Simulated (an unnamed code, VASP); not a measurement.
# Cross-check of SnS2 between VASP and the unnamed code

Wanted: the spread between two codes on one cell, functional and k mesh. The structure shown comes from an earlier run, which isn't shown and may have moved the atoms alone.

Program: the unnamed code. Level of theory: plane waves, with VASP 6.6.1 beside it; LDA. Results are calculated unless marked as measured.

### Step 1. The structure

Symmetry: P-3m1, No. 164, trigonal system. The conventional cell has a = 3.637 Å, b = 3.637 Å, c = 5.695 Å, α = 90.00°, β = 90.00°, γ = 120.00°. Nearest to Sn lie 6 S at 2.56 Å. S has 3 Sn at 2.56 Å nearest. Farther neighbours and most contacts between anions are not listed.

### Step 2. The unnamed code: elastic constants, LDA

The unnamed code runs on its default PAW (the set named soft_2) files.

Elastic constants are differences of stresses under small strains, so they test the stress and the mesh.

Input file input.yaml:

```yaml
crystal:
  lattice:
    - [3.6366957114, 0.0, 0.0]
    - [-1.8183478557, 3.1494708719, 0.0]
    - [0.0, 0.0, 5.6953906539]
  atoms:
    - { symbol: Sn, position: [0.0, 0.0, 0.0] }
    - { symbol: S, position: [0.3333333333, 0.6666666667, 0.2577516385] }
    - { symbol: S, position: [0.6666666667, 0.3333333333, 0.7422483615] }
kpoints:
  mp_grid: { grid: [9, 9, 4] }
hamiltonian:
  xc: lda
scf:
  occupations: { method: gaussian, width: 0.02 }
output:
  forces: true
  stress: true
  eigenvalues: true
basis:
  ecutwfc: 290.0
elastic:
  mode: relaxed_ion
  stencil: two_point
```

Command:

```bash
$ dft run input.yaml --threads 4 --pin off --max-ram 8192MiB --backend cpu --events-out ev --progress --plain --runs-dir out
```

Numbers of over 12 decimals in the logs are rounded to 6 here.

The program printed:

```text
Warning: basis.ecutwfc = 290 eV is below the records' recommended 420 eV, and the density's cutoff is lower with it unless basis.ecutrho_ratio is high enough to keep the records' density cutoff: compare with a run at a higher cutoff
Engine: dft, aarch64-unknown-linux-gnu
Pseudopotentials: kind: paw
Pseudopotential: Sn, paw, valence charge 14, recommended cutoff 420 eV (normal), Sn.paw
Pseudopotential: S, paw, valence charge 6, recommended cutoff 420 eV (normal), S.paw
Functional definition: SPW92
  exchange = slater_x
  correlation = pw_c
Crystal: 3 atoms, lattice volume = 65.233 Å³
Basis set: ecut = 290 eV, 723 PW (Γ)
Bands: 17, of which v1, the nominal top of the filled ones, is band 13 counted from 1 (12 counted from 0)
Symmetry: 12 space group operations
Space group: P-3m1 (ITA 164), of the structure as read, at distance tolerance 4.0e-5 Å
k-points: 43 of 324
Non-local potential: Sn, projectors of the file, l = 0: 2, l = 1: 2, l = 2: 2, l = 3: 2
Non-local potential: S, projectors of the file, l = 0: 2, l = 1: 2, l = 2: 2
PAW form: soft (Blöchl's): semilocal exchange-correlation on the pseudo side does not see the compensation charge
PAW frozen core: Sn, regenerated for the run's functional, and the local potential with it (the file was generated under x = pbe(κ = 0.804, μ = 0.219515), c = pbe(β = 0.066725))
PAW frozen core: S, regenerated for the run's functional, and the local potential with it (the file was generated under x = pbe(κ = 0.804, μ = 0.219515), c = pbe(β = 0.066725))
PAW one-centre angular grid: Sn, 590 points (default); XC on 64 Gauss nodes
PAW one-centre angular grid: S, 110 points (default); XC on 64 Gauss nodes
Initial density: superposition of atomic densities (neutral atoms: chi_scale 0, normalization atom), corrected by the library's trained network
Initial wavefunctions: pseudopotential atomic-orbital guess
Functional: x = slater, c = lda
SCF iter   1: F=—  HF=-7619.688706 eV  |F-HF|=—  |Δ(HF+E_count)|=         —  Δρ=8.29e-3  dr2=4.04e-2  ethr=1.77e-3  ⟨swp⟩=6.3  Hψ=4285  notcnv=0
preconditioner: auto → Resta (q_TF=auto, 2.341 Å⁻¹)  ε∞=3.2  [insulator: Δε(μ)=1.017 eV  Ē_g=15.983 eV  σ=0.020 eV  W_gap=1.00  n_scr=22 (ndim 8)  ℏωp=23.4 eV  f_vac=0.015  D(μ)=0.00/eV (n_scr^D=0)  ε∞_Penn≈3.2]
SCF iter   2: F=—  HF=-7619.674536 eV  |F-HF|=—  |Δ(HF+E_count)|=   1.42e-2  Δρ=3.65e-3  dr2=5.62e-3  ethr=1.55e-4  ⟨swp⟩=2.0  Hψ=1260  notcnv=0
SCF iter   3: F=—  HF=-7619.672557 eV  |F-HF|=—  |Δ(HF+E_count)|=   1.98e-3  Δρ=6.75e-4  dr2=2.61e-4  ethr=2.16e-5  ⟨swp⟩=2.0  Hψ=1460  notcnv=0
SCF iter   4: F=—  HF=-7619.672497 eV  |F-HF|=—  |Δ(HF+E_count)|=   6.02e-5  Δρ=2.07e-4  dr2=2.66e-5  ethr=1.00e-6  ⟨swp⟩=2.0  Hψ=1091  notcnv=0
SCF iter   5: F=—  HF=-7619.672494 eV  |F-HF|=—  |Δ(HF+E_count)|=   2.66e-6  Δρ=3.93e-5  dr2=1.34e-6  ethr=1.02e-7  ⟨swp⟩=2.6  Hψ=1142  notcnv=0
SCF iter   6: F=—  HF=-7619.672495 eV  |F-HF|=—  |Δ(HF+E_count)|=   1.44e-6  Δρ=1.24e-5  dr2=9.71e-8  ethr=5.17e-9  ⟨swp⟩=2.0  Hψ=1290  notcnv=0
SCF iter   7: F=—  HF=-7619.672495 eV  |F-HF|=—  |Δ(HF+E_count)|=   7.00e-9  Δρ=2.76e-6  dr2=4.93e-9  ethr=3.73e-10  ⟨swp⟩=2.0  Hψ=1290  notcnv=0
SCF iter   8: F=—  HF=-7619.672495 eV  |F-HF|=—  |Δ(HF+E_count)|=  9.60e-10  Δρ=5.19e-7  dr2=1.90e-10  ethr=1.90e-11  ⟨swp⟩=2.0  Hψ=1290  notcnv=0
SCF iter   9: F=—  HF=-7619.672495 eV  |F-HF|=—  |Δ(HF+E_count)|=  8.19e-12  Δρ=9.48e-8  dr2=6.14e-12  ethr=7.29e-13 (applied; sched 1.00e-12)  ⟨swp⟩=2.0  Hψ=1290  notcnv=0
SCF iter  10: F=—  HF=-7619.672495 eV  |F-HF|=—  |Δ(HF+E_count)|=  1.82e-12  Δρ=1.20e-8  dr2=1.33e-13  ethr=2.36e-14 (applied; sched 1.00e-12)  ⟨swp⟩=2.8  Hψ=1399  notcnv=0
SCF iter  11: F=-7619.672495 eV  HF=-7619.672495 eV  |F-HF|=1.82e-12  |Δ(HF+E_count)|=  2.73e-12  Δρ=1.06e-9  dr2=6.91e-16  ethr=1.00e-12  ⟨swp⟩=4.1  Hψ=2354  notcnv=0
SCF 1 converged in 11 iterations: F = -7619.672495 eV  dr2 = 6.91e-16
  greatest PAW one-centre occupation: 0.996 electrons in one spin orbital (limit 2), on the Sn atom at site 0 (counted from 0), in its partial waves of l = 2
relax step   1: F+E_penalty+E_count = -7619.67249533 eV  Δ(F+E_penalty+E_count) = +0.000e0 eV  max|allowed force component| = 4.189e-4 eV/Å  Δτ_max = 0.0000 Å  (11 SCF iters, accepted)
[...]
relax step   1: F+E_penalty+E_count = -7619.67266975 eV  Δ(F+E_penalty+E_count) = +0.000e0 eV  max|allowed force component| = 1.227e-2 eV/Å  Δτ_max = 0.0000 Å  (9 SCF iters, accepted)
[...]
relax step   2: F+E_penalty+E_count = -7619.67269823 eV  Δ(F+E_penalty+E_count) = -2.848e-5 eV  max|allowed force component| = 1.702e-4 eV/Å  Δτ_max = 0.0023 Å  (8 SCF iters, accepted)
[...]
relax step   3: F+E_penalty+E_count = -7619.67269823 eV  Δ(F+E_penalty+E_count) = -3.017e-9 eV  max|allowed force component| = 2.786e-7 eV/Å  Δτ_max = 0.0000 Å  (5 SCF iters, accepted)
iter 1 solved again at ethr=1.00e-12 eV; its pass at ethr=3.10e-3 eV (dr2=2.30e-14 eV) is discarded
SCF iter   1: F=—  HF=-7619.672698 eV  |F-HF|=—  |Δ(HF+E_count)|=         —  Δρ=4.64e-9  dr2=1.68e-14  ethr=1.00e-12  ⟨swp⟩=2.4  Hψ=9482  notcnv=0
SCF iter   2: F=-7619.672698 eV  HF=-7619.672698 eV  |F-HF|=9.09e-13  |Δ(HF+E_count)|=  9.09e-13  Δρ=2.66e-9  dr2=5.99e-15  ethr=1.00e-12  ⟨swp⟩=4.2  Hψ=5510  notcnv=0
SCF 29 converged in 2 iterations: F = -7619.672698 eV  dr2 = 5.99e-15
SCF converged after 9 iterations
Free energy (F): -7619.672495 eV
Harris-Foulkes:  -7619.672495 eV  (|F-HF|=0.00e0)
Internal energy: -7619.672495 eV  (E = F + TS)
E sigma→0 (E₀):  -7619.672495 eV
Fermi energy:    7.579757 eV
--- Per-component energies (eV) ---
  E_band       = -111.477853
  E_kinetic    = 403.799198
  E_local      = -1496.506127  (includes V_loc(G=0)·N_el)
  E_nonlocal   = 32.976565
  E_hartree    = 798.157643
  E_xc         = -570.112981
  E_vxc        = -272.756214  (∫ρ·V_xc dr)
  E_paw        = -5138.207518  (= ΣΔE_a)
  E_vpaw       = -375.306562  (= ΣTr[D̂ρ^β])
  E_aug_tail   = 0.000008  (compensation charges beyond the density's cutoff)
  E_ewald      = -1650.510577
  E_core_change = 0.731293  (= ΣΔE_core)
  E_smearing   = -0.000000  (= −TS)
  E_closure    = 0.000000  (closes the sum)
  Σ components = -7619.672495   (vs F -7619.672495, Δ=0.00e0)
--- Forces (eV/Å), atoms counted from 1 ---
  atom   1  Sn    -0.00000000     0.00000000     0.00000000
  atom   2  S      0.00000000    -0.00000000    -0.00000003
  atom   3  S     -0.00000000     0.00000000     0.00000003
  max |Σ_I F_I| component: 5.27e-31 eV/Å
--- Stress (GPa, compression-positive) ---
        0.005078       0.000000       0.000000
        0.000000       0.005078      -0.000000
        0.000000      -0.000000      -0.018937
  P = ⅓ Tr σ = -0.0029 GPa (-0.029 kbar)
--- Band table (eV; the first three rows and the last of 43) ---
  k-point 0: bands = [... 9 lower, 6.1954, 6.4343, 6.4343, 7.0450, 8.5728, 10.2925, 12.1822, 12.1822]
  k-point 1: bands = [... 9 lower, 6.1163, 6.1163, 6.5521, 6.5521, 9.4109, 10.3545, 11.9930, 11.9930]
  k-point 2: bands = [... 9 lower, 6.0680, 6.0680, 6.6414, 6.6414, 9.9381, 10.4002, 11.8204, 11.8204]
  k-point 42: bands = [... 9 lower, 2.5649, 3.0640, 6.6223, 6.6223, 9.9206, 11.9913, 11.9913, 13.7097]
--- Elastic constants: 3 strain directions × 2 members + reference (group order 12) ---
  dense FFT box of the reference and of every strained cell: 24×24×32
  strains applied: 11, 33, 23; error gains: componentwise 1.00 (the most a stress slope's error grows in a printed constant), spectral 1.41 (1 for all six strains in a standard setting)
  reference relaxed by the batch: 3 steps; max|allowed force component| 4.19e-4 eV/Å at the deck's positions, 1.80e-8 at the last accepted step, 2.75e-8 by the solve of record
  largest displacement 3.8e-5 Å; the constants are those of the deck's cell at these positions:
  atoms:
    - { symbol: Sn, position: [0, 0.0, 0.0] }
    - { symbol: S, position: [0.333333, 0.666667, 0.257758] }
    - { symbol: S, position: [0.666667, 0.333333, 0.742242] }
  C = ∂σ_k/∂η_j (tension-positive GPa; Voigt order 11 22 33 23 13 12):
       130.317     36.254     16.573     -0.806     -0.000      0.000
        36.254    130.317     16.573      0.806     -0.000     -0.000
        16.599     16.599     28.835     -0.000     -0.000      0.000
        -0.946      0.946      0.000     11.434     -0.000     -0.000
        -0.000      0.000      0.000      0.000     11.434     -0.946
        -0.000      0.000      0.000     -0.000     -0.806     47.031
  reference stress σ⁰ (GPa):     -0.005     -0.005      0.019      0.000     -0.000     -0.000
  C* (energy form; C + prestress term) asymmetry max|C*_kj − C*_jk| = 1.400e-1 GPa — a small one proves nothing (zero by symmetry where the batch's group is 432, −43m or m−3m); a large one is finite-difference/SCF noise where every solve meets its electron count
  moduli (Voigt/Reuss/Hill, GPa): K = 47.59/26.93/37.26   G = 28.65/17.55/23.10   E = 57.43   ν = 0.243
  mechanically stable: yes (min eigenvalue of sym C = 11.41 GPa)
  strain η (Voigt 11):  stress-route row diagonal C_11 = 130.32 GPa, energy-path curvature d²(F+E_count+ΔE)/dδ²/Ω₀ = 135.12 GPa
         δ    σ_11 (GPa)             F (eV)   n_scf  n_hpsi   n_pw
    -2.000e-3      -0.2680       -7619.6724568       2   16701    745   relax 4 steps, max|allowed force component| 2.89e-8 eV/Å
     2.000e-3       0.2532       -7619.6726108       2   16734    751   relax 3 steps, max|allowed force component| 1.35e-7 eV/Å
  strain η (Voigt 33):  stress-route row diagonal C_33 = 28.83 GPa, energy-path curvature d²(F+E_count+ΔE)/dδ²/Ω₀ = 36.00 GPa
         δ    σ_33 (GPa)             F (eV)   n_scf  n_hpsi   n_pw
    -2.000e-3      -0.0407       -7619.6726053       2    7568    747   relax 3 steps, max|allowed force component| 1.62e-7 eV/Å
     2.000e-3       0.0747       -7619.6725116       2    7554    751   relax 3 steps, max|allowed force component| 2.07e-7 eV/Å
  strain η (Voigt 23):  stress-route row diagonal C_44 = 11.43 GPa, energy-path curvature d²(F+E_count+ΔE)/dδ²/Ω₀ = 13.08 GPa
         δ    σ_23 (GPa)             F (eV)   n_scf  n_hpsi   n_pw
    -2.000e-3      -0.0229       -7619.6727161       2   16687    747   relax 3 steps, max|allowed force component| 1.87e-5 eV/Å
     2.000e-3       0.0228       -7619.6726982       2   16706    747   relax 3 steps, max|allowed force component| 2.79e-7 eV/Å
```

Wall time 19 s (4 threads of Arm Neoverse V1, shared host); peak memory 0.38 GiB.

(Continued in part 2 of 2.)

[Lines on the potential files, build, host, timing and source positions are cut from VASP's logs without a mark.]

[Logs are printed without paths, hosts, clocks, repeated set-up lines and the standing remarks that a program may print on its own settings, such as how far it seeks lower states.]

[Hosts, paths, dates, database ids (printed as entryN), source tags and the programs' standing remarks are cut or masked in the printed files.]

[VASP runs that did not converge can be left out without a line of their own.]
